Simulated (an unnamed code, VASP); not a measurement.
# HfS2: VASP beside the unnamed code, part 2 of 2

Aim: how closely do two programs agree when they are given the same cell, functional and k mesh?

VASP 6.6.1 and the unnamed code.

So far: The structure; the unnamed code: band structure, HSE06.

### Step 3. VASP: band structure, HSE06

Level of this step: HSE06; plane waves and PAW (Hf_pv, S) (VASP).

The same cell, functional, mesh and smearing now go to VASP, with its own data sets and cutoff.

Lines of VASP's logs that name or quote its potential files are left out.

INCAR

```
SYSTEM = HfS2
PREC = Accurate
ENCUT = 350
EDIFF = 1E-06
NELM = 100
ISMEAR = 0
SIGMA = 0.03
LREAL = .FALSE.
ALGO = Normal
LHFCALC = .TRUE.
AEXX = 0.25
GGA = PE
HFSCREEN = 0.2
LASPH = .TRUE.
NBANDS = 17
PRECFOCK = Fast
LORBIT = 11
LWAVE = .FALSE.
LCHARG = .FALSE.
KPAR = 4
```

POSCAR

```
HfS2
1.0
    3.6349998516      0.0000000000      0.0000000000
   -1.8174999258      3.1480022142      0.0000000000
    0.0000000000      0.0000000000      5.8370000000
Hf S
1 2
Direct
    0.0000000000      0.0000000000      0.0000000000
    0.3333333333      0.6666666667      0.2360479500
    0.6666666667      0.3333333333      0.7639520500
```

KPOINTS

```
Automatic mesh
0
Gamma
5 5 3
0 0 0
```

KPOINTS_OPT

```
Line mode
10
Line-mode
Reciprocal
  0.00000000   0.00000000   0.00000000 GAMMA
  0.50000000   0.00000000   0.00000000 M

  0.50000000   0.00000000   0.00000000 M
  0.33333333   0.33333333   0.00000000 K

  0.33333333   0.33333333   0.00000000 K
  0.00000000   0.00000000   0.00000000 GAMMA

  0.00000000   0.00000000   0.00000000 GAMMA
  0.00000000   0.00000000   0.50000000 A

  0.00000000   0.00000000   0.50000000 A
  0.50000000   0.00000000   0.50000000 L

  0.50000000   0.00000000   0.50000000 L
  0.33333333   0.33333333   0.50000000 H

  0.33333333   0.33333333   0.50000000 H
  0.00000000   0.00000000   0.50000000 A

  0.50000000   0.00000000   0.50000000 L
  0.50000000   0.00000000   0.00000000 M

  0.33333333   0.33333333   0.00000000 K
  0.33333333   0.33333333   0.50000000 H
```

PAW data sets: Hf_pv and S (PBE family, release 64).

On the command line:

```
$ mpirun -np 4 vasp_std
```

Numbers of over 12 decimals in the logs are rounded to 6 here.

The program printed:

```text
[banner, memory and clock lines left out]
running    4 mpi-ranks, on    1 nodes
 distrk:  each k-point on    1 cores,    4 groups
 distr:  one band on    1 cores,    1 groups

 POSCAR found type information on POSCAR HfS
 POSCAR found :  2 types and       3 ions
 LDA part: xc-table for (Slater+PW92), standard interpolation
 found WAVECAR, reading the header
 POSCAR, INCAR and KPOINTS ok, starting setup
 FFT: planning ... GRIDC
 FFT: planning ... GRID_SOFT
 FFT: planning ... GRID
 reading WAVECAR
 the WAVECAR file was read successfully
 initial charge from wavefunction
 entering main loop
       N       E                     dE             d eps       ncg     rms          rms(c)
DAV:   1    -0.269820579977E+02   -0.26982E+02   -0.16180E+00   424   0.765E+00    0.359E+00
DAV:   2    -0.269685565220E+02    0.13501E-01   -0.84186E-02   459   0.191E+00    0.313E+00
DAV:   3    -0.269644432502E+02    0.41133E-02   -0.34895E-02   446   0.992E-01    0.268E+00
DAV:   4    -0.269646986281E+02   -0.25538E-03   -0.34770E-03   528   0.326E-01    0.180E+00
DAV:   5    -0.269642225921E+02    0.47604E-03   -0.64304E-04   516   0.158E-01    0.101E+00
DAV:   6    -0.269641652753E+02    0.57317E-04   -0.33486E-04   521   0.102E-01    0.521E-01
DAV:   7    -0.269641459891E+02    0.19286E-04   -0.20760E-05   532   0.340E-02    0.294E-01
DAV:   8    -0.269641378983E+02    0.80908E-05   -0.78032E-06   523   0.204E-02    0.174E-01
DAV:   9    -0.269641361692E+02    0.17291E-05   -0.28669E-06   510   0.125E-02    0.102E-01
DAV:  10    -0.269641357926E+02    0.37658E-06   -0.62847E-07   291   0.653E-03
   1 F= -.26964136E+02 E0= -.26964136E+02  d E =-.287336E-28
 Start KPOINTS_OPT (optional k-point list driver)
k-point batch [1-12\90]
       N       E                     dE             ncg
DAV:   1    -0.125632274624E+04   -0.52464E+04      408
DAV:   2    -0.253811047248E+04   -0.12818E+04      535
DAV:   3    -0.265095839386E+04   -0.11285E+03      522
DAV:   4    -0.265389172856E+04   -0.29333E+01      546
DAV:   5    -0.265396945802E+04   -0.77729E-01      539
DAV:   6    -0.265397200380E+04   -0.25458E-02      526
DAV:   7    -0.265397209737E+04   -0.93570E-04      519
DAV:   8    -0.265397210122E+04   -0.38530E-05      447
DAV:   9    -0.265397210142E+04   -0.20071E-06      416
[...]
k-point batch [85-90\90]
       N       E                     dE             ncg
DAV:   1     0.340744476294E+04   -0.46905E+04      204
DAV:   2     0.276166374569E+04   -0.64578E+03      258
DAV:   3     0.271366551399E+04   -0.47998E+02      278
DAV:   4     0.271275748707E+04   -0.90803E+00      263
DAV:   5     0.271274487842E+04   -0.12609E-01      262
DAV:   6     0.271274459946E+04   -0.27896E-03      259
DAV:   7     0.271274459203E+04   -0.74258E-05      258
DAV:   8     0.271274459180E+04   -0.23226E-06      210
```

Parts of OUTCAR (step 3):

```text
ion  position               nearest neighbor table
   1  0.000  0.000  0.000-   2 2.51   3 2.51   2 2.51   3 2.51   3 2.51   2 2.51
   2  0.333  0.667  0.236-   1 2.51   1 2.51   1 2.51
   3  0.667  0.333  0.764-   1 2.51   1 2.51   1 2.51

  LATTYP: Found a hexagonal cell.
 ALAT       =     3.6349998516
 C/A-ratio  =     1.6057772320

 Subroutine GETGRP returns: Found 12 space group operations
 (whereof 12 operations were pure point group operations)

The static configuration has the point symmetry D_3d.

 Found     12 irreducible k-points:

   k-points           NKPTS =     12   k-points in BZ     NKDIM =     75   number of bands    NBANDS=     17

   dimension x,y,z NGX =    24 NGY =   24 NGZ =   36
   dimension x,y,z NGXF=    48 NGYF=   48 NGZF=   72

   ENCUT  =  350.0 eV  25.72 Ry    5.07 a.u.   5.54  5.54  8.90*2*pi/ulx,y,z

   NELECT =      22.0000    total number of electrons

 k-points in reciprocal lattice and weights: Automatic mesh
   0.00000000  0.00000000  0.00000000       0.013
   0.20000000  0.00000000  0.00000000       0.080
   0.40000000  0.00000000  0.00000000       0.080
   0.20000000  0.20000000  0.00000000       0.080
   0.40000000  0.20000000  0.00000000       0.080
   0.00000000  0.00000000  0.33333333       0.027
   0.20000000  0.00000000  0.33333333       0.080
   0.00000000  0.20000000  0.33333333       0.080
   0.40000000  0.00000000  0.33333333       0.080
   0.00000000  0.40000000  0.33333333       0.080
   0.20000000  0.20000000  0.33333333       0.160
   0.40000000  0.20000000  0.33333333       0.160

  exchange ACFDT corr.  =         0.00000000  see jH, gK, PRB 81, 115126

 average (electrostatic) potential at core
       1 -34.8477       2 -83.5519       3 -83.5519

 E-fermi :   2.9612

 k-point     1 :       0.0000    0.0000    0.0000
  band No.  band energies     occupation
    ...
      7      -0.6758      2.00000
      8      -0.6758      2.00000
      9       2.5697      2.00000
     10       2.5697      2.00000
     11       2.7341      2.00000
     12       5.5638      0.00000
     13       5.5638      0.00000
     14       6.5575      0.00000
     15       9.4691      0.00000
     16       9.5182      0.00000
    ...

 k-point     2 :       0.2000    0.0000    0.0000
  band No.  band energies     occupation
    ...
      7      -1.0092      2.00000
      8      -0.4233      2.00000
      9       0.4030      2.00000
     10       1.7307      2.00000
     11       2.5955      2.00000
     12       5.4370      0.00000
     13       6.6513      0.00000
     14       7.1526      0.00000
     15       8.9857      0.00000
     16       9.4817      0.00000
    ...

 k-point     3 :       0.4000    0.0000    0.0000
  band No.  band energies     occupation
    ...
      7      -0.7195      2.00000
      8      -0.3481      2.00000
      9      -0.1978      2.00000
     10       1.1303      2.00000
     11       1.1401      2.00000
     12       4.9618      0.00000
     13       7.6556      0.00000
     14       7.8476      0.00000
     15       9.8737      0.00000
     16      10.3649      0.00000
    ...

  energy-cutoff  :      350.00
  volume of cell :       66.79
      direct lattice vectors                 reciprocal lattice vectors
     3.634999852  0.000000000  0.000000000     0.275103175  0.158830892  0.000000000
    -1.817499926  3.148002214  0.000000000     0.000000000  0.317661784  0.000000000
     0.000000000  0.000000000  5.837000000     0.000000000  0.000000000  0.171320884

 POSITION                                       TOTAL-FORCE (eV/Angst)
 -----------------------------------------------------------------------------------
      0.00000      0.00000      0.00000         0.000000     -0.000000      0.000000
     -0.00000      2.09867      1.37781        -0.000000      0.000000      0.558037
      1.81750      1.04933      4.45919         0.000000     -0.000000     -0.558037
 -----------------------------------------------------------------------------------
    total drift:                               -0.000001      0.000000     -0.000000

  FREE ENERGIE OF THE ION-ELECTRON SYSTEM (eV)
  ---------------------------------------------------
  free  energy   TOTEN  =       -26.9641357926 eV

  energy  without entropy=      -26.9641357926  energy(sigma->0) =      -26.96413579

 total charge
# of ion       s       p       d       tot
------------------------------------------
    1        0.325   6.590   1.405   8.320
    2        1.334   2.479   0.000   3.813
    3        1.334   2.479   0.000   3.813
--------------------------------------------------
tot          2.992  11.548   1.405  15.945

[... 3 further parts left out ...]
```

Harder data sets than Hf_pv exist (the GW ones), and pressures, volumes and forces can shift noticeably with them.

### Step 4. Side by side

Known differences besides the PAW data sets themselves: exact exchange at q = 0 is treated differently, which shows on coarse meshes; VASP keeps PBE cores, the unnamed code makes them for the functional; the data sets hold 38 valence electrons in the unnamed code (default PAW (the set named soft_2) files) and 22 in VASP; the cutoff is 420 eV in the unnamed code and 350 eV in VASP; VASP takes a coarser grid for exact exchange (PRECFOCK = Fast). Total energies have different zeros and are not compared.

Compared:

```csv
quantity,unnamed code,VASP,difference
gap over the path points (eV),2.011,1.989,+0.021
```

Forces (eV/Å; atoms numbered as in POSCAR):

```csv
atom,"unnamed code x, y, z","VASP x, y, z"
Hf1,"0.000, 0.000, 0.000","0.000, 0.000, 0.000"
S2,"0.000, 0.000, 0.705","0.000, 0.000, 0.558"
S3,"0.000, 0.000, -0.705","0.000, 0.000, -0.558"
```

Levels at points of the path, from each program's valence-band top (eV; 4 filled, then empty):

```csv
k (reciprocal lattice),unnamed code,VASP
0.000 0.000 0.000,-3.47 -0.21 -0.21 -0.04 2.82 2.82 3.82,-3.45 -0.21 -0.21 -0.04 2.79 2.79 3.78
0.111 0.000 0.000,-3.38 -1.11 -0.56 0.00 2.86 3.26 4.03,-3.36 -1.11 -0.56 0.00 2.83 3.23 3.99
0.444 0.000 0.000,-2.99 -2.90 -1.95 -1.67 2.16 5.04 5.04,-2.98 -2.90 -1.95 -1.66 2.14 5.00 5.00
0.389 0.222 0.000,-3.42 -2.60 -2.46 -1.89 3.28 4.64 4.84,-3.41 -2.59 -2.46 -1.88 3.25 4.61 4.80
0.185 0.185 0.000,-3.65 -2.94 -2.12 -0.80 3.18 3.91 5.27,-3.64 -2.93 -2.12 -0.80 3.15 3.89 5.22
0.000 0.000 0.111,-3.46 -0.25 -0.22 -0.22 2.81 2.81 3.87,-3.45 -0.25 -0.22 -0.22 2.78 2.78 3.83
0.000 0.000 0.500,-3.43 -1.91 -0.33 -0.33 2.77 2.77 4.05,-3.42 -1.91 -0.33 -0.33 2.74 2.74 4.00
0.444 0.000 0.500,-3.13 -2.54 -1.45 -1.07 2.03 5.04 5.06,-3.12 -2.53 -1.44 -1.07 2.01 4.99 5.01
0.500 0.000 0.500,-3.14 -2.61 -1.44 -1.04 2.01 5.07 5.07,-3.13 -2.60 -1.43 -1.05 1.99 5.02 5.03
0.389 0.222 0.500,-3.40 -2.72 -2.11 -1.63 3.20 4.59 4.86,-3.39 -2.71 -2.11 -1.63 3.17 4.55 4.82
```

The forces differ by 69 meV/Å r.m.s., which is 26.3 % of the r.m.s. force of 0.26 eV/Å (both taken over all components). Among the levels compared (up to four filled and three empty ones at each point), filled levels agree within 19 meV and empty ones within 51 meV.

### Step 5. Looking for the cause

The difference is large enough to ask for its cause, so further runs change the set-up of one program at a time, as the table lists.

```csv
run,r.m.s. force difference (% of the r.m.s. force)
as above,26
"cores kept as stored, as VASP does",25
The unnamed code's larger PAW set (cutoff 620 eV),27
norm-conserving potentials (cutoff 789 eV),33
```

Wall times of the further runs, in the table's order: the unnamed code 32 s, the unnamed code 2.1 min and the unnamed code 36 s, on 4 threads of Arm Neoverse V2, shared host.

### Step 6. Summary of results

```json
{"r.m.s. force difference (band structure, HSE06)": "26 % of the r.m.s. force"}
```

The r.m.s. force difference is 26 % of the r.m.s. force (band structure, HSE06), beyond the 3 % picked in this series as the mark of a large difference. For band structure, HSE06: no further run halves the r.m.s. force difference; only the unnamed code's side was varied, and the unnamed code's runs with other potentials lie closer to each other than to VASP, which for this quantity points to VASP's side; this was not tested here. How closely two codes agree says nothing of how well the functional describes the real material.

[Lines on the potential files, build, host, timing and source positions are cut from VASP's logs without a mark.]

[Logs are printed without paths, hosts, clocks, repeated set-up lines and the standing remarks that a program may print on its own settings, such as how far it seeks lower states.]

[Hosts, paths, dates, database ids (printed as entryN), source tags and the programs' standing remarks are cut or masked in the printed files.]
